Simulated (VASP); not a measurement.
CuO2 under changes of volume

One of the cells (10.870 Å³/atom); the others are scaled copies at fixed shape and fractional positions:

```
Cu O
1.0
     1.42197   -5.24526    0.00000
     1.42197    5.24526    0.00000
     0.00000    0.00000    4.37219
Cu O
2 4
Direct
  0.16725 0.83275 0.75000
  0.83275 0.16725 0.25000
  0.78897 0.21103 0.75000
  0.21103 0.78897 0.25000
  0.55149 0.44851 0.75000
  0.44851 0.55149 0.25000
```

The cell comes from a database or a generator and needn't be the stable form of this composition.

| Quantity | Value |
| --- | --- |
| Program | VASP 6.6.1 |
| Functional | PBEsol |
| Potentials or basis | VASP PAW PBE potentials, release 64 (Cu, O) |
| Cutoff | 520 eV |
| k mesh | 10 × 10 × 6 |
| Occupations | fermi-dirac, width 0.05 eV |
| Spin | no spin polarisation |

```tsv
volume (Å³/atom)	energy over the lowest point (meV/atom)	pressure (GPa)	largest force (eV/Å)
10.018	?	?	?
10.231	0.00	-1.6	0.217
10.444	4.04	-4.9	0.234
10.870	24.13	-10.5	0.608
11.083	39.30	-12.8	0.772
11.296	57.36	-14.8	0.923
```

Task: What does the run at 10.018 Å³/atom give?

Result: Energy over the lowest point 0.67 meV/atom; pressure 2.2 GPa; largest force 0.465 eV/Å.

Worked out: A Birch-Murnaghan fit of order 3 (a polynomial in V^(-2/3)) to the other rows has its minimum at 10.15 Å³/atom, just outside them, with B0 = V·E''(V) = 176 GPa and B' = 4.7 at fixed shape and positions, which overstates the stiffness. It gives 0.66 meV/atom at 10.018 Å³/atom, against the run's 0.67, and -dE/dV = 2.4 GPa, against 2.2.

Energies are extrapolated to zero smearing.

Caveats: the PAW data sets were made with another functional, which shifts forces and pressure a little; the run has no spin polarisation.

Run times: 6 timed runs behind this (PBEsol equation of state; inputs of 6 atoms) needed 94 s to 2 min of wall time each (median 1.8 min), on 2 MPI ranks of Intel Xeon 6975P-C (Granite Rapids). Launch command: `mpirun -np 2 vasp_std > vasp.out`. The hosts were shared with other jobs.
